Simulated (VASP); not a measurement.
# ZnSiP2 (chalcopyrite): computed properties

The numbers are results of LDA (Ceperley-Alder, Perdew-Zunger), VASP's LDA PAW potentials (set 64) (plane waves; VASP 6.6.1), not measurements.

```
Quantity                                                                                                                                             Result
---------------------------------------------  ------------------------------------------------------------------------------------------------------------
space group                                                                                                                                     I-42d (122)
cell                                                                                                    a = b = 5.3127 Å, c = 10.3618 Å, α = β = γ = 90.00°
volume per atom                                                                                                                              18.28 Å^3/atom
band gap (over mesh and band path)                                                                                                                  1.10 eV
smallest direct gap (over mesh and band path)                                                                                                       1.10 eV
band-edge character                                                                                                                          direct, Γ to Γ
density                                                                                                                                          3.53 g/cm³
optical Γ-point spectrum                       102 (×2), 134, 148, 182 (×2), 261 (×2), 329, 330, 337 (×2), 339, 353, 383, 460 (×2), 467, 489 (×2), 489 cm⁻¹
```

```
ZnP2Si
1.0
   -2.65634     2.65634     5.18090
    2.65634    -2.65634     5.18090
    2.65634     2.65634    -5.18090
Zn Si P
2 2 4
Direct
  0.00000   0.00000   0.00000
  0.75000   0.25000   0.50000
  0.50000   0.50000   0.00000
  0.25000   0.75000   0.50000
  0.87500   0.86161   0.48661
  0.13839   0.62500   0.01339
  0.37500   0.38839   0.51339
  0.61161   0.12500   0.98661
```

Measured: a 5.399 Å at 293 K (computed value off by -1.6 %), c 10.450 Å at 293 K (computed value off by -0.8 %), as given by Aaron D. Martinez et al., Energy & Environmental Science (2015), arXiv:1506.05371. The calculation is for a static lattice, while the measured a, c hold thermal and zero-point effects, which are part of the difference.

The compound is ZnSiP2 in the chalcopyrite structure. It was relaxed first. Symmetry was kept, so distortions that lower it aren't found.
